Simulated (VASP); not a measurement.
# CsInF3 (Pm-3m) in VASP: single point with PBEsol

Aim: the single point of CsInF3 with PBEsol.

Program: VASP 6.6.1. These are calculated values, not measurements. Logs are shortened: lines on timing, memory, paths and dates and some standing lists are left out, and cuts for length are marked.

## 1. The cell of the first run

The structure is cubic, space group Pm-3m (No. 221). Conventional cell: a = 4.632 Å, b = 4.632 Å, c = 4.632 Å, α = 90.00°, β = 90.00°, γ = 90.00°. Within 4.3 Å of Cs (site symmetry m-3m) lie 12 F at 3.28 Å and 8 In at 4.01 Å. In (site symmetry m-3m) has 6 F at 2.32 Å within 3.1 Å. F (site symmetry 4/mmm) has 2 In at 2.32 Å within 3.1 Å.

## 2. Single point, PBEsol

Contents of INCAR:

```
  PREC = Accurate
  ENCUT = 600
  EDIFF = 1E-6
  ISMEAR = -1
  SIGMA = 0.1
  LREAL = F
  LASPH = T
  NELM = 120
  ALGO = Normal
  ISIF = 2
  LWAVE = F
  LCHARG = T
  GGA = PS
  LELF = T
  LVHAR = T
  NBANDS = 30
  GGA_COMPAT = F
```

Contents of KPOINTS:

```
regular mesh
0
Gamma
  5 5 5
```

Contents of POSCAR:

```
CsInF3
1.0
    4.6323767596      0.0000000000      0.0000000000
    0.0000000000      4.6323767596      0.0000000000
    0.0000000000      0.0000000000      4.6323767596
Cs In F
1 1 3
Direct
    0.5000000000      0.5000000000      0.5000000000
    0.0000000000      0.0000000000      0.0000000000
    0.5000000000      0.0000000000      0.0000000000
    0.0000000000      0.5000000000      0.0000000000
    0.0000000000      0.0000000000      0.5000000000
```

Potentials or basis: VASP PAW PBE potentials, release 64 (Cs_sv, In_d, F).

The run is started by

```console
> cat potpaw_PBE.64/Cs_sv/POTCAR potpaw_PBE.64/In_d/POTCAR potpaw_PBE.64/F/POTCAR > POTCAR
> mpirun -np 1 vasp_std > vasp.out
```

OUTCAR:

```text
PREC = Accurate
   ENCUT = 600
   EDIFF = 1E-6
   ISMEAR = -1
   LREAL = F
   LASPH = T
   NELM = 120
   ISIF = 2
   GGA = PS

 ion  position               nearest neighbor table
   1  0.500  0.500  0.500-
   2  0.000  0.000  0.000-   3 2.32   4 2.32   5 2.32   5 2.32   4 2.32   3 2.32
   3  0.500  0.000  0.000-   2 2.32   2 2.32
   4  0.000  0.500  0.000-   2 2.32   2 2.32
   5  0.000  0.000  0.500-   2 2.32   2 2.32

  LATTYP: Found a simple cubic cell.
 ALAT       =     4.6323767596

  Lattice vectors:

 A1 = (   4.6323767596,   0.0000000000,   0.0000000000)
 A2 = (   0.0000000000,   4.6323767596,   0.0000000000)
 A3 = (   0.0000000000,   0.0000000000,   4.6323767596)

Analysis of symmetry for initial positions (statically):
=====================================================================
 Subroutine PRICEL returns:
 Original cell was already a primitive cell.

 Routine SETGRP: Setting up the symmetry group for a
 simple cubic supercell.

 Subroutine GETGRP returns: Found 48 space group operations
 (whereof 48 operations were pure point group operations)
 out of a pool of 48 trial point group operations.

The static configuration has the point symmetry O_h .

Analysis of symmetry for dynamics (positions and initial velocities):
=====================================================================
 Subroutine PRICEL returns:
 Original cell was already a primitive cell.

 Routine SETGRP: Setting up the symmetry group for a
 simple cubic supercell.

 Subroutine GETGRP returns: Found 48 space group operations
 (whereof 48 operations were pure point group operations)
 out of a pool of 48 trial point group operations.

The dynamic configuration has the point symmetry O_h .

 Subroutine INISYM returns: Found 48 space group operations
 (whereof 48 operations are pure point group operations),
 and found     1 'primitive' translations

----------------------------------------------------------------------------------------

                                     Primitive cell

  volume of cell :      99.4058

  direct lattice vectors                    reciprocal lattice vectors
     4.632376760  0.000000000  0.000000000     0.215871906  0.000000000  0.000000000
     0.000000000  4.632376760  0.000000000     0.000000000  0.215871906  0.000000000
     0.000000000  0.000000000  4.632376760     0.000000000  0.000000000  0.215871906

  length of vectors
     4.632376760  4.632376760  4.632376760     0.215871906  0.215871906  0.215871906

  position of ions in fractional coordinates (direct lattice)
     0.500000000  0.500000000  0.500000000
     0.000000000  0.000000000  0.000000000
     0.500000000  0.000000000  0.000000000
     0.000000000  0.500000000  0.000000000
     0.000000000  0.000000000  0.500000000

  ion indices of the primitive-cell ions
   primitive index   ion index
                 1           1
                 2           2
                 3           3
                 4           4
                 5           5

----------------------------------------------------------------------------------------

 KPOINTS: regular mesh

Automatic generation of k-mesh.
 Grid dimensions read from file:
 generate k-points for:    5    5    5

 Generating k-lattice:

  Cartesian coordinates                     Fractional coordinates (reciprocal lattice)
     0.043174381  0.000000000  0.000000000     0.200000000  0.000000000  0.000000000
     0.000000000  0.043174381  0.000000000     0.000000000  0.200000000  0.000000000
     0.000000000  0.000000000  0.043174381     0.000000000  0.000000000  0.200000000

  Length of vectors
     0.043174381  0.043174381  0.043174381

  Shift w.r.t. Gamma in fractional coordinates (k-lattice)
     0.000000000  0.000000000  0.000000000

 Subroutine IBZKPT returns following result:
 ===========================================

 Found     10 irreducible k-points:

 Following reciprocal coordinates:
            Coordinates               Weight
  0.000000  0.000000  0.000000      1.000000
  0.200000  0.000000  0.000000      6.000000
  0.400000  0.000000  0.000000      6.000000
  0.200000  0.200000  0.000000     12.000000
  0.400000  0.200000  0.000000     24.000000
  0.400000  0.400000  0.000000     12.000000
  0.200000  0.200000  0.200000      8.000000
  0.400000  0.200000  0.200000     24.000000
  0.400000  0.400000  0.200000     24.000000
  0.400000  0.400000  0.400000      8.000000
   k-points           NKPTS =     10   k-points in BZ     NKDIM =     10   number of bands    NBANDS=     30
   number of dos      NEDOS =    301   number of ions     NIONS =      5
   total plane-waves  NPLWV =  64000
   dimension x,y,z NGX =    40 NGY =   40 NGZ =   40
   dimension x,y,z NGXF=    80 NGYF=   80 NGZF=   80
   ions per type =               1   1   3
   NGX,Y,Z   is equivalent  to a cutoff of  14.36, 14.36, 14.36 a.u.
   NGXF,Y,Z  is equivalent  to a cutoff of  28.71, 28.71, 28.71 a.u.
 SYSTEM =  unknown system
   PREC   = accura    normal or accurate (medium, high low for compatibility)
   ISTART =      0    job   : 0-new  1-cont  2-samecut
   ICHARG =      2    charge: 1-file 2-atom 10-const
   ISPIN  =      1    spin polarized calculation?
   LNONCOLLINEAR =      F non collinear calculations
   LSORBIT =      F    spin-orbit coupling
   LASPH  =      T    aspherical Exc in radial PAW
   ENCUT  =  600.0 eV  44.10 Ry    6.64 a.u.   9.25  9.25  9.25*2*pi/ulx,y,z
   NELM   =    120;   NELMIN=  2; NELMDL= -5     # of ELM steps
   EDIFF  = 0.1E-05   stopping-criterion for ELM
   LREAL  =      F    real-space projection
   EDIFFG = 0.1E-04   stopping-criterion for IOM
   NSW    =      0    number of steps for IOM
   IBRION =     -1    ionic relax: 0-MD 1-quasi-New 2-CG
   NFREE  =      0    steps in history (QN), initial steepest desc. (CG)
   ISIF   =      2    stress and relaxation
   ISYM   =      2    0-nonsym 1-usesym 2-fastsym
   POTIM  = 0.5000    time-step for ionic-motion
   TEBEG  =    0.0;   TEEND  =   0.0 temperature during run
   PSTRESS=    0.0 pullay stress
   NELECT =      43.0000    total number of electrons
   NUPDOWN=      -1.0000    fix difference up-down
   EMIN   =  10.00;   EMAX   =-10.00  energy-range for DOS
   EFERMI =   0.00;   METHOD = LEGACY
   ISMEAR =    -1;   SIGMA  =   0.10  broadening in eV -4-tet -1-fermi 0-gaus
   EFERMI_NEDOS =   21; number of points for ismear=-14 and -15
   IALGO  =     38    algorithm
   IMIX   =      4    mixing-type and parameters
     AMIX     =   0.40;   BMIX     =  1.00
     AMIX_MAG =   1.60;   BMIX_MAG =  1.00
  volume/ion in A,a.u.               =      19.88       134.16
  Fermi-wavevector in a.u.,A,eV,Ry     =   1.238113  2.339695 20.856710  1.532925
  Thomas-Fermi vector in A             =   2.372652
   LORBIT       =      0    0 simple, 1 ext, 2 COOP (PROOUT), +10 PAW based schemes
   GGA     = PS    functional components
   LHFCALC =     F    Hartree Fock is set to
   AEXX    =    0.0000 exact exchange contribution
   IVDW    =     0    specifies the selected vdW correction
   LEPSILON=     F    determine dielectric tensor
   LRPA    =     F    only Hartree local field effects (RPA)
 non-spin polarized calculation
  energy-cutoff  :      600.00
  volume of cell :       99.41
 maximum number of plane-waves:      3333
 NGX is ok and might be reduce to    40
   NGX = 19   NGY = 19   NGZ = 19

 number of electron      43.0000021 magnetization

 Free energy of the ion-electron system (eV)
  ---------------------------------------------------
  ext. energy  EPLUGINS =         0.00000000
  ---------------------------------------------------
  free energy    TOTEN  =       -21.76365614 eV

  energy without entropy =      -21.72668453  energy(sigma->0) =      -21.74517033

 E-fermi :   3.2268     XC(G=0):  -9.3198

 val. band max:        3.0000274125   @ k =   0.4000   0.2000   0.0000
 cond. band min:       3.3016806502   @ k =   0.4000   0.2000   0.2000
 fundamental gap:      0.3016532377
 Fermi energy:         3.2268393450

 k-point     1 :       0.0000    0.0000    0.0000
  band No.  band energies     occupation
      1     -20.5655      2.00000
      2     -20.3106      2.00000
      3     -20.3106      2.00000
      4     -18.3613      2.00000
      5     -11.2134      2.00000
      6     -11.2134      2.00000
[... 22 lines left out ...]
     29      10.2563      0.00000
     30      10.2563      0.00000

 k-point     2 :       0.2000    0.0000    0.0000
  band No.  band energies     occupation
      1     -20.5318      2.00000
      2     -20.3129      2.00000
      3     -20.3100      2.00000
      4     -18.3708      2.00000
      5     -11.2200      2.00000
      6     -11.2200      2.00000
[... 22 lines left out ...]
     29      10.4610      0.00000
     30      11.1034      0.00000

 k-point     3 :       0.4000    0.0000    0.0000
  band No.  band energies     occupation
      1     -20.4669      2.00000
      2     -20.3265      2.00000
      3     -20.3090      2.00000
      4     -18.3862      2.00000
      5     -11.2773      2.00000
      6     -11.2307      2.00000
[... 22 lines left out ...]
     29      11.1041      0.00000
     30      12.2993      0.00000

 k-point     4 :       0.2000    0.2000    0.0000
  band No.  band energies     occupation
      1     -20.5006      2.00000
      2     -20.3117      2.00000
      3     -20.3111      2.00000
      4     -18.3779      2.00000
      5     -11.2261      2.00000
      6     -11.2200      2.00000
[... 154 lines left out ...]
     29      10.5524      0.00000
     30      11.2509      0.00000

 k-point     9 :       0.4000    0.4000    0.2000
  band No.  band energies     occupation
      1     -20.3717      2.00000
      2     -20.3122      2.00000
      3     -20.3122      2.00000
      4     -18.3893      2.00000
      5     -11.3926      2.00000
      6     -11.2460      2.00000
[... 22 lines left out ...]
     29      10.8630      0.00000
     30      10.9698      0.00000

 k-point    10 :       0.4000    0.4000    0.4000
  band No.  band energies     occupation
      1     -20.3319      2.00000
      2     -20.3103      2.00000
      3     -20.3103      2.00000
      4     -18.3802      2.00000
      5     -11.3923      2.00000
      6     -11.3923      2.00000
[... 22 lines left out ...]
     29      11.3270      0.00000
     30      11.7391      0.00000

------------------------ aborting loop because EDIFF is reached ----------------------------------------

  FORCE on cell =-STRESS in cart. coord.  units (eV):
  Direction    XX          YY          ZZ          XY          YZ          ZX
  --------------------------------------------------------------------------------------
  -------------------------------------------------------------------------------------
  Total       -0.9563412     -0.9563412     -0.9563412     -0.0000000      0.0000000     -0.0000000
  in kB      -15.4138743    -15.4138743    -15.4138743     -0.0000000      0.0000000     -0.0000000
  external PRESSURE =     -15.4138743 kB  Pullay stress =       0.0000000 kB

 VOLUME and BASIS-vectors are now :
 -----------------------------------------------------------------------------
  energy-cutoff  :      600.00
  volume of cell :       99.41
      direct lattice vectors                 reciprocal lattice vectors
     4.632376760  0.000000000  0.000000000     0.215871906  0.000000000  0.000000000
     0.000000000  4.632376760  0.000000000     0.000000000  0.215871906  0.000000000
     0.000000000  0.000000000  4.632376760     0.000000000  0.000000000  0.215871906

 POSITION                                       TOTAL-FORCE (eV/Angst)
 -----------------------------------------------------------------------------------
      2.31619      2.31619      2.31619         0.000000      0.000000      0.000000
      0.00000      0.00000      0.00000         0.000000      0.000000      0.000000
      2.31619      0.00000      0.00000         0.000000      0.000000      0.000000
      0.00000      2.31619      0.00000         0.000000      0.000000      0.000000
      0.00000      0.00000      2.31619         0.000000      0.000000      0.000000
 -----------------------------------------------------------------------------------
    total drift:                                0.000000      0.000000     -0.000000

  FREE ENERGIE OF THE ION-ELECTRON SYSTEM (eV)
  ---------------------------------------------------
  free  energy   TOTEN  =       -21.7636561426 eV

  energy  without entropy=      -21.7266845269  energy(sigma->0) =      -21.74517033
```

Run time: 46 s. Hardware: 1 thread of Intel Xeon 8481C, shared host; peak memory 0.26 GiB.

What came out:

- Free energy: -21.7637 eV
- Pressure: -1.5 GPa
- Band gap on the k mesh: zero (an odd number of electrons rules out a gap without spin polarisation)

Caveat: the PAW data sets were made with another functional, which shifts forces and pressure a little; spin-orbit coupling is left out, which moves the levels of the heavy elements; an odd number of electrons without spin polarisation forces a metal; a magnetic or distorted state may lie lower.

The gap in the log of VASP goes by the Fermi energy; the results here count the filled bands.